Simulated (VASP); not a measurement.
# Adsorption of SiH3Cl on the (1 1 1) face of CuI, part 2 of 7

Does SiH3Cl stick to the (1 1 1) face of CuI, and does it stay whole? The molecule starts over a bridge site, upright. The start is a cell from a database of measured crystal structures.

VASP 6.6.1, plane waves and PAW; the level of theory is named at each step.

So far. Step 2 (Relaxing the slab): The run ended after 17 ionic steps, 0.324 eV below its first step, once the forces on the free atoms met EDIFFG = -0.03.

The database entry behind the starting cell differs from later determinations by our own check (about 0.15 % long (mineral sample)), so it need not match the best structure at ambient conditions.

## (3) Potential and states of the slab

Level of this step: LDA; plane waves and PAW (Cu, I) (VASP).

A static run writes the electrostatic potential without exchange and correlation (LVHAR), which is flat in the vacuum and gives the level to count from. The dipole correction cancels the field that unlike faces would set up across the vacuum.

Contents of INCAR:

```
SYSTEM = CuI
PREC = Normal
ENCUT = 300
EDIFF = 1E-06
NELM = 120
ISMEAR = 0
SIGMA = 0.05
LREAL = Auto
ALGO = Fast
GGA = CA
NBANDS = 109
LORBIT = 11
LWAVE = .FALSE.
LCHARG = .TRUE.
IDIPOL = 3
LDIPOL = .TRUE.
DIPOL = 0.5 0.5 0.393
LVHAR = .TRUE.
LVACPOTAV = .TRUE.
LELF = .TRUE.
NEDOS = 1500
```

Contents of POSCAR:

```
CuI
1.0
    8.5743768287      0.0000000000      0.0000000000
   -4.2871884143      7.4256281552      0.0000000000
    0.0000000000      0.0000000000     24.9595933526
Cu I
8 8
Direct
    0.5000000000      0.0000000000      0.3076973200
    0.5000000000      0.5000000000      0.3076973200
    0.0000000000      0.0000000000      0.3076973200
    0.0000000000      0.5000000000      0.3076973200
    0.6666666700      0.8333333300      0.4494704706
    0.6666666700      0.3333333300      0.4494704706
    0.1666666700      0.8333333300      0.4494704706
    0.1666666700      0.3333333300      0.4494704706
    0.1666666700      0.8333333300      0.3427587400
    0.1666666700      0.3333333300      0.3427587400
    0.6666666700      0.8333333300      0.3427587400
    0.6666666700      0.3333333300      0.3427587400
    0.3333333300      0.6666666700      0.4737604747
    0.3333333300      0.1666666700      0.4737604747
    0.8333333300      0.6666666700      0.4737604747
    0.8333333300      0.1666666700      0.4737604747
```

Contents of KPOINTS:

```
Automatic mesh
0
Gamma
2 2 1
0 0 0
```

Potentials, in the order of the species: Cu and I (LDA family, release 64).

The run is started by

```
$ mpirun -np 4 vasp_std
```

The log of the run:

```text
[banner, memory and clock lines left out]
running    4 mpi-ranks, on    1 nodes
 distrk:  each k-point on    4 cores,    1 groups
 distr:  one band on    1 cores,    4 groups

 POSCAR found type information on POSCAR CuI
 POSCAR found :  2 types and      16 ions
 LDA part: xc-table for (Slater(with rela. corr.)+CA(PZ))
 , standard interpolation
|                                                                             |
|           W    W    AA    RRRRR   N    N  II  N    N   GGGG   !!!           |
|           W    W   A  A   R    R  NN   N  II  NN   N  G    G  !!!           |
|           W    W  A    A  R    R  N N  N  II  N N  N  G       !!!           |
|           W WW W  AAAAAA  RRRRR   N  N N  II  N  N N  G  GGG   !            |
|           WW  WW  A    A  R   R   N   NN  II  N   NN  G    G                |
|           W    W  A    A  R    R  N    N  II  N    N   GGGG   !!!           |
|                                                                             |
|     The number of bands has been changed from the values supplied in        |
|     The orbitals not found in the WAVECAR file will be initialized with     |
|     random numbers, which is usually adequate. For correlated               |
|     calculations, however, you should redo the groundstate calculation.     |
|     I found NBANDS = 109. Now, NBANDS = 112.                                |
|                                                                             |

 POSCAR, INCAR and KPOINTS ok, starting setup
 FFT: planning ... GRIDC
 FFT: planning ... GRID_SOFT
 FFT: planning ... GRID
 WAVECAR not read
 entering main loop
       N       E                     dE             d eps       ncg     rms          rms(c)
DAV:   1     0.959607223354E+03    0.95961E+03   -0.34581E+04   448   0.650E+02
DAV:   2     0.580223634021E+02   -0.90158E+03   -0.82622E+03   520   0.214E+02
DAV:   3    -0.460066726454E+02   -0.10403E+03   -0.10187E+03   600   0.872E+01
DAV:   4    -0.537866769988E+02   -0.77800E+01   -0.77355E+01   648   0.270E+01
DAV:   5    -0.541432783543E+02   -0.35660E+00   -0.35620E+00   640   0.534E+00    0.147E+01
RMM:   6    -0.526325029437E+02    0.15108E+01   -0.24995E+01   553   0.285E+01    0.916E+00
RMM:   7    -0.517423161292E+02    0.89019E+00   -0.65250E+00   561   0.166E+01    0.517E+00
RMM:   8    -0.517243190283E+02    0.17997E-01   -0.89341E-01   633   0.293E+00    0.141E+00
RMM:   9    -0.517199280058E+02    0.43910E-02   -0.27999E-01   577   0.280E+00    0.974E-01
RMM:  10    -0.517222435744E+02   -0.23156E-02   -0.10651E-01   633   0.120E+00    0.410E-01
RMM:  11    -0.517219516684E+02    0.29191E-03   -0.21582E-02   611   0.580E-01    0.328E-01
RMM:  12    -0.517228967016E+02   -0.94503E-03   -0.75130E-03   603   0.329E-01    0.169E-01
RMM:  13    -0.517229303773E+02   -0.33676E-04   -0.30112E-03   627   0.224E-01    0.215E-01
RMM:  14    -0.517231872997E+02   -0.25692E-03   -0.71608E-04   664   0.636E-02    0.234E-01
RMM:  15    -0.517234310979E+02   -0.24380E-03   -0.13168E-04   588   0.408E-02    0.135E-01
RMM:  16    -0.517241093858E+02   -0.67829E-03   -0.20719E-04   613   0.449E-02    0.791E-02
RMM:  17    -0.517241579787E+02   -0.48593E-04   -0.58037E-05   616   0.285E-02    0.546E-02
RMM:  18    -0.517243964936E+02   -0.23851E-03   -0.33756E-05   594   0.185E-02    0.156E-02
RMM:  19    -0.517244382309E+02   -0.41737E-04   -0.17955E-05   585   0.134E-02    0.177E-02
RMM:  20    -0.517245086320E+02   -0.70401E-04   -0.12036E-05   585   0.139E-02    0.218E-02
RMM:  21    -0.517245265268E+02   -0.17895E-04   -0.38254E-06   521   0.870E-03    0.195E-02
RMM:  22    -0.517245391975E+02   -0.12671E-04   -0.19995E-06   455   0.405E-03    0.132E-02
RMM:  23    -0.517245441982E+02   -0.50008E-05   -0.79834E-07   419   0.452E-03    0.730E-03
RMM:  24    -0.517245483721E+02   -0.41739E-05   -0.41361E-07   422   0.246E-03    0.512E-03
RMM:  25    -0.517245506067E+02   -0.22345E-05   -0.42087E-07   405   0.369E-03    0.482E-03
RMM:  26    -0.517245515986E+02   -0.99191E-06   -0.11391E-07   367   0.190E-03
|                                                                             |
|           W    W    AA    RRRRR   N    N  II  N    N   GGGG   !!!           |
|           W    W   A  A   R    R  NN   N  II  NN   N  G    G  !!!           |
|           W    W  A    A  R    R  N N  N  II  N N  N  G       !!!           |
|           W WW W  AAAAAA  RRRRR   N  N N  II  N  N N  G  GGG   !            |
|           WW  WW  A    A  R   R   N   NN  II  N   NN  G    G                |
|           W    W  A    A  R    R  N    N  II  N    N   GGGG   !!!           |
|                                                                             |
|     Did not find any points to average over, which means that no vacuum     |
|     field-free region was found. Please increase the size of  your cell     |
|     in the dimension of the dipole correction to obtain accurate            |
|     workfunction values.                                                    |
|                                                                             |

   1 F= -.51724552E+02 E0= -.51724552E+02  d E =-.258401E-11
```

It took 49 s on 4 MPI ranks of AMD EPYC 7R43, shared host; peak memory 0.74 GiB.

OUTCAR, selected parts (step 3):

```text
The static configuration has the point symmetry C_3v.

 Found      2 irreducible k-points:

   k-points           NKPTS =      2   k-points in BZ     NKDIM =      2   number of bands    NBANDS=    112

   NELECT =     144.0000    total number of electrons

 dipolmoment           0.000000      0.000000      0.535478 electrons x Angstroem

 E-fermi :  -1.8376

 k-point     1 :       0.0000    0.0000    0.0000
  band No.  band energies     occupation
    ...
     68      -3.0771      2.00000
     69      -2.9462      2.00000
     70      -2.9461      2.00000
     71      -2.0744      2.00000
     72      -2.0743      2.00000
     73      -1.2738      0.00000
     74      -0.5860      0.00000
     75      -0.5859      0.00000
     76      -0.5859      0.00000
     77      -0.0462      0.00000
    ...

 k-point     2 :       0.5000    0.0000    0.0000
  band No.  band energies     occupation
    ...
     68      -3.0363      2.00000
     69      -3.0051      2.00000
     70      -3.0051      2.00000
     71      -2.6802      2.00000
     72      -2.6802      2.00000
     73      -0.6923      0.00000
     74      -0.6923      0.00000
     75      -0.3708      0.00000
     76      -0.3708      0.00000
     77       0.9047      0.00000
    ...

  Total      -13.7885860    -13.7885860     -5.9830614     -0.0000000      0.0000000     -0.0000000
  in kB      -13.9013522    -13.9013522     -6.0319923     -0.0000000      0.0000000     -0.0000000
  external PRESSURE =     -11.2782322 kB  Pullay stress =       0.0000000 kB

 POSITION                                       TOTAL-FORCE (eV/Angst)
 -----------------------------------------------------------------------------------
      4.28719      0.00000      7.68000         0.000000     -0.000000      1.060755
      2.14359      3.71281      7.68000         0.000000     -0.000000      1.060755
      0.00000      0.00000      7.68000         0.000000     -0.000000      1.060755
     -2.14359      3.71281      7.68000         0.000000     -0.000000      1.060755
      2.14359      6.18802     11.21860         0.000000     -0.000000     -0.017014
      4.28719      2.47521     11.21860         0.000000     -0.000000     -0.017014
     -2.14359      6.18802     11.21860         0.000000     -0.000000     -0.017014
      0.00000      2.47521     11.21860         0.000000     -0.000000     -0.017014
     -2.14359      6.18802      8.55512        -0.000000      0.000000     -1.070425
      0.00000      2.47521      8.55512        -0.000000      0.000000     -1.070425
      2.14359      6.18802      8.55512        -0.000000     -0.000000     -1.070425
      4.28719      2.47521      8.55512         0.000000     -0.000000     -1.070425
     -0.00000      4.95042     11.82487         0.000000     -0.000000      0.026685
      2.14359      1.23760     11.82487         0.000000      0.000000      0.026685
      4.28719      4.95042     11.82487         0.000000     -0.000000      0.026685
      6.43078      1.23760     11.82487         0.000000     -0.000000      0.026685
 -----------------------------------------------------------------------------------
    total drift:                               -0.000565     -0.000904      0.207739

  FREE ENERGIE OF THE ION-ELECTRON SYSTEM (eV)
  ---------------------------------------------------
  free  energy   TOTEN  =       -51.7245515986 eV

  energy  without entropy=      -51.7245515986  energy(sigma->0) =      -51.72455160

 vacuum level on the upper side and lower side of the slab         3.280         1.756

[... 7 parts as in an earlier step ...]

[... 2 further parts left out ...]
```

This step gave:

```
electronic cycles                                 : 26
free energy (TOTEN)                               : -51.7246 eV
Fermi energy                                      : -1.838 eV
dipole moment                                     : 0, 0, 0.5355 e·Å
vacuum levels                                     : 3.28, 1.756 eV
ionisation potentials of the upper and lower face : 5.354, 3.830 eV
electron affinities of the upper and lower face   : 4.554, 3.030 eV
gap on the k-mesh                                 : 0.8005 eV
least direct gap on the k-mesh                    : 0.8005 eV
```

The density of states has structure finer than the step of the table below, so its rows give means over 1 eV, whole bins alone (the curve runs from -12.0 to 8.37 eV). Peaks (eV: height): total -4.1: 107, -2.3: 142, -2.0: 107, -0.9: 66.6; Cu s -5.1: 8.59, 1.4: 4.83, 1.7: 6.00, 3.4: 4.60; Cu d -2.3: 131, -2.0: 96.5, -1.7: 46.7, -1.3: 41.6; I p -5.1: 22.8, -4.6: 13.0, -4.1: 40.0, -0.9: 13.8.

The density of states by energy, zero at the valence-band top; means over each step; values in states/eV/cell:

```csv
energy (eV),total,Cu s,Cu d,I p
-7,0,0,0,0
-6,2.70,0.326,0.0818,0.947
-5,15.9,1.53,1.25,5.77
-4,19.8,0.153,5.39,7.31
-3,9.97,0.0376,3.54,3.07
-2,56.4,0.266,49.8,1.07
-1,22.3,0.243,14.0,3.67
0,1.06,0,0.551,0.300
1,4.33,0.733,0.225,0.604
2,4.21,0.823,0.107,0.410
3,9.47,1.13,0.378,0.423
4,10.8,0.649,0.323,0.673
5,19.3,0.836,0.418,1.30
6,26.7,0.230,0.637,1.18
7,5.23,0.0498,0.0421,0.282
```

Zero at the Fermi level. Table of planar average of the electrostatic potential by height:

```csv
height (Å),planar average of the electrostatic potential (eV)
0,3.60
1,3.60
2,3.60
3,3.60
4,3.60
5,3.58
6,3.40
7,0.280
8,-11.7
9,-8.29
10,3.11
11,-6.46
12,-12.6
13,3.44
14,5.04
15,5.12
16,5.12
17,5.12
18,5.12
19,5.12
20,5.12
21,5.12
22,4.81
23,3.60
24,3.60
```

Density of states in the PAW spheres, an atom over height of the layer and energy from the Fermi level.

Ten even steps from '0' (0.0 states/eV) to '9' (9.1 states/eV), each cell a mean:
```
0000
0000
0000
0000
0030
1030
3060
9060
8000
0011
0000
0011
1211
0000
0100
0100
0000
0000
0000
0000
0000
0000
```
Columns: height of the layer (Å) from 7.7 to 11.8 (not evenly spaced); rows upwards: energy from the Fermi level (eV) from -7.9 to 0.5.

Force by atom:

```csv
atom,x (eV/Å),y (eV/Å),z (eV/Å),size
Cu1,0.00,0.00,1.06,1.06
Cu2,0.00,0.00,1.06,1.06
Cu3,0.00,0.00,1.06,1.06
Cu4,0.00,0.00,1.06,1.06
Cu5,0.00,0.00,-0.02,0.02
Cu6,0.00,0.00,-0.02,0.02
Cu7,0.00,0.00,-0.02,0.02
Cu8,0.00,0.00,-0.02,0.02
I9,0.00,0.00,-1.07,1.07
I10,0.00,0.00,-1.07,1.07
I11,0.00,0.00,-1.07,1.07
I12,0.00,0.00,-1.07,1.07
I13,0.00,0.00,0.03,0.03
I14,0.00,0.00,0.03,0.03
I15,0.00,0.00,0.03,0.03
I16,0.00,0.00,0.03,0.03
```

Valence density in the ca plane at fractional y = 0.333, with atoms of Cu and I within 0.2 Å of it. It is the smooth field of the valence electrons, not physical close to the nuclei.

Values in units of 1e0 e/Å³, 12 rows by 16 columns, each cell a mean:
```
0.0 0.0 0.0 0.0 0.0 0.0 0.0 0.1 0.1 0.0 0.1 0.2 0.2 0.0 0.0 0.0
0.0 0.0 0.0 0.0 0.0 0.0 0.0 0.1 0.1 0.1 0.1 0.2 0.2 0.0 0.0 0.0
0.0 0.0 0.0 0.0 0.0 0.0 0.0 0.2 0.5 0.3 0.2 0.5 0.1 0.0 0.0 0.0
0.0 0.0 0.0 0.0 0.0 0.0 0.0 0.4 0.2 0.5 1.4 7.7 0.2 0.0 0.0 0.0
0.0 0.0 0.0 0.0 0.0 0.0 0.0 0.3 0.4 0.5 1.0 5.0 0.2 0.0 0.0 0.0
0.0 0.0 0.0 0.0 0.0 0.0 0.0 0.2 0.4 0.2 0.1 0.3 0.1 0.0 0.0 0.0
0.0 0.0 0.0 0.0 0.0 0.0 0.0 0.1 0.1 0.0 0.1 0.2 0.2 0.0 0.0 0.0
0.0 0.0 0.0 0.0 0.0 0.0 0.0 0.1 0.1 0.1 0.1 0.2 0.2 0.0 0.0 0.0
0.0 0.0 0.0 0.0 0.0 0.0 0.0 0.2 0.5 0.3 0.2 0.5 0.1 0.0 0.0 0.0
0.0 0.0 0.0 0.0 0.0 0.0 0.0 0.4 0.2 0.5 1.4 7.7 0.2 0.0 0.0 0.0
0.0 0.0 0.0 0.0 0.0 0.0 0.0 0.3 0.4 0.5 0.9 4.9 0.2 0.0 0.0 0.0
0.0 0.0 0.0 0.0 0.0 0.0 0.0 0.2 0.4 0.2 0.1 0.3 0.1 0.0 0.0 0.0
```
Columns run along c (16.0 Å, from fractional 0.00 to 0.65 of the cell), rows up along a (8.6 Å). Atoms in or near the plane, at fractional coordinates: Cu at (0.45, 0.67), Cu at (0.45, 0.17), I at (0.34, 0.17), I at (0.34, 0.67).

ELF in the ca plane at fractional y = 0.333, with atoms of Cu and I within 0.2 Å of it. It is the smooth field of the valence electrons, not physical close to the nuclei.

Ten even steps from '0' (0.00) to '9' (0.87), each cell a mean:
```
00000000000110112332200135678765341000000000
00000000031111111111000136788875321000000000
00000000000001112222100136788765332000000000
00000000000001224566521124566643222000000000
00000000000001357999862112223321000000000000
00000000000012579999984111112210000000000000
00000000000333689978995210002110000000000000
00000000000013689867995210002212300000000000
00000000001213689988995210012111000000000000
00000000000001469999984122122211010000000000
00000000000026456788752112234321110000000000
00000000000211134555420124677654440000000000
00000000010321111221100137888875331000000000
00000000021011111211000147888876431000000000
00000000000001122344310124677764221000000000
00000000000001235788741123345432111000000000
00000000000012479999974112222211000000000000
00000000000012689989995110012110000000000000
00000000000334689867995210002211200000000000
00000000000013689878995210002221100000000000
00000000001112589999995111111110000000000000
00000000000013457999963112222221110000000000
00000000000334356677631124555543320000000000
```
Columns run along c (16.0 Å, from fractional 0.08 to 0.72 of the cell), rows up along a (8.6 Å). Atoms in or near the plane, at fractional coordinates: Cu at (0.45, 0.67), Cu at (0.45, 0.17), I at (0.34, 0.17), I at (0.34, 0.67).

Electrostatic potential energy in the ca plane at fractional y = 0.333, with atoms of Cu and I within 0.2 Å of it. With pseudopotentials it is smooth inside the atoms' cores, unlike the true potential.

Ten even steps from '0' (-52 eV) to '9' (3 eV), each cell a mean:
```
99999999999999999999999999988999999999999999
99999999999999999999999999888999999999999999
99999999999999999999999999988999999999999999
99999999999999999999999999999999999999999999
99999999999999998766899998889999999999999999
99999999999999997201379975468999999999999999
99999999999999983000058841137999999999999999
99999999999999982000048730016999999999999999
99999999999999984000058852137999999999999999
99999999999999997311489986578999999999999999
99999999999999998877899999899999999999999999
99999999999999999999999999999999999999999999
99999999999999999999999999988999999999999999
99999999999999999999999999888999999999999999
99999999999999999999999999988999999999999999
99999999999999999888899999999999999999999999
99999999999999998533689987789999999999999999
99999999999999985000168863248999999999999999
99999999999999982000048730026999999999999999
99999999999999983000048841026999999999999999
99999999999999986100278863358999999999999999
99999999999999998645789998789999999999999999
99999999999999999888999999999999999999999999
```
Columns run along c (16.0 Å, from fractional 0.08 to 0.72 of the cell; values clipped at the 3rd and 97th percentile), rows up along a (8.6 Å). Atoms in or near the plane, at fractional coordinates: Cu at (0.45, 0.67), Cu at (0.45, 0.17), I at (0.34, 0.17), I at (0.34, 0.67).

The map of layer states is cut here 0.5 eV above the Fermi level, so it leaves out the states above that.

The vacuum level lies 5.35 eV above the highest filled level at the upper face; the two faces differ by 1.52 eV, the step that the slab's dipole of 0.535 e·Å makes.

VASP counts the dipole in electrons times Å, so a positive number points the physical dipole along −c.

The program found no field-free point at its default tolerance, but its printed level agrees with the flat part of the planar average.

(Part 2 of 7 ends here.)

[Lines on the potential files, build, host, timing and source positions are cut from VASP's logs without a mark.]

[Logs are printed without paths, hosts, clocks, repeated set-up lines and the standing remarks that a program may print on its own settings, such as how far it seeks lower states.]

[Hosts, paths, dates, database ids (printed as entryN), source tags and the programs' standing remarks are cut or masked in the printed files.]

[Runs that stopped without an error message from VASP are left out.]

[In band tables of VASP the shares of atoms and orbitals are scaled to a sum of 1 inside the atoms' spheres.]
